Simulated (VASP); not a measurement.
## Lanthanum: pressure against volume, fitted and tested on a withheld row

System: Lanthanum, 4 La in the cell, space group P6_3/mmc. From the study “Lanthanum with r2SCAN: from relaxation to properties”.

Method: r2SCAN; plane waves and PAW (La) (VASP 6.6.1). Settings shared by all rows: PAW datasets (La), PAW release PBE 64, 7×7×2 k-mesh, ENCUT 400 eV, ISMEAR 1, SIGMA 0.2 eV. Spin-orbit coupling is left out, and with elements this heavy it would split and shift bands near the Fermi level. The k-sampling is coarse for a metal, so the Fermi level, pressures and the shape of the cell carry errors. All values are for a static lattice at zero temperature.

Each row is one run; the cell is scaled evenly and the fractional positions agree within 0.0002.

The table, with one value held back:

| volume (Å³/atom) | pressure (GPa) |
| --- | --- |
| 34.846 | 1.690 |
| 35.587 | 1.078 |
| 36.329 | 0.517 |
| 37.07 | 0.005 |
| 37.812 | -0.462 |
| 38.553 | ? |
| 39.294 | -1.285 |

Q: Fit the rows given and predict the pressure at volume = 38.553 Å³/atom.

**Law.** The bulk modulus is B = −dP/d ln V, and it changes with volume, so the pressure is fitted as a parabola in u = ln(V/37.07). In symbols, P = c0 + c1 u + c2 u², with pressure in GPa.

**Fit.** Least squares on 6 rows gives c0 = 0.0052636, c1 = -24.5878 and c2 = 42.2835.

```
volume (Å³/atom)          u  computed      fit  computed − fit
          34.846   -0.06187     1.690   1.6884          0.0016
          35.587  -0.040828     1.078   1.0796         -0.0016
          36.329  -0.020192     0.517   0.5190         -0.0020
           37.07          0     0.005   0.0053         -0.0003
          37.812   0.019818    -0.462  -0.4654          0.0034
          39.294   0.058264    -1.285  -1.2838         -0.0012
```

At V = 37.07, where u = 0, the slope gives B = −dP/d ln V = 24.6 GPa. The fit crosses zero pressure at u = 2.1e-4, V = 37.08 Å³/atom.

Shape and fractional positions are held, so this modulus can lie above that of a cell free to relax.

**Prediction.** At volume = 38.553 Å³/atom, u = 0.039226, so the law predicts -0.8942 GPa. The computed value is -0.891 GPa, 0.0032 above the prediction (0.4 % of it). The row lies between fitted rows, so this is an interpolation. The miss is 1.6 times the rms residual of the fit, 0.0019.

Wall times in the study that this comes from, which may hold more runs than are used here (VASP, SCF, r2SCAN, La, 4 atoms, k-mesh 7×7×2, cutoff 400 eV): 7 runs, 35 to 66 s each, on 4 MPI ranks of Intel Xeon Platinum 8488C (Sapphire Rapids), shared host.

[Lines on the potential files, build, host, timing and source positions are cut from VASP's logs without a mark.]

[Logs are printed without paths, hosts, clocks, repeated set-up lines and the standing remarks that a program may print on its own settings, such as how far it seeks lower states.]

[Hosts, paths, dates, database ids (printed as entryN), source tags and the programs' standing remarks are cut or masked in the printed files.]

[A measured line is paired with the nearest computed mode of its activity, which favours agreement.]

[In band tables of VASP the shares of atoms and orbitals are scaled to a sum of 1 inside the atoms' spheres.]
